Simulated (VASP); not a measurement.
Method: PBE GGA, VASP's PBE PAW potentials (set 64) (plane waves; VASP 6.6.1). For the first row: Numerical set-up: 520 eV cut-off, 8×8×8 Γ-centred mesh, first-order Methfessel-Paxton smearing of 0.10 eV, potentials Cu Au.

```
system             energy (eV/atom)
-----------------  ----------------
Cu$_{3}$Au (L1_2)           -3.6455
Cu (fcc)                    -3.7261
Au (fcc)                    -3.2193
```

The references are the elements' solids at the same level; no temperature or zero-point terms are added.  Spin-orbit coupling is left out; its effect on gold's total energy largely cancels between the alloy and the references.

Problem. What is the formation energy per atom of Cu3Au?

Solution. The references average (3×(-3.7261) + 1×(-3.2193))/4 = -3.5994 eV, so the formation energy is -3.6455 − (-3.5994) = -0.046 eV/atom. Measured: -0.074 eV/atom at 320 K (as given by Niraj K. Nepal et al., Physical Review B (2019), arXiv:1905.09348).
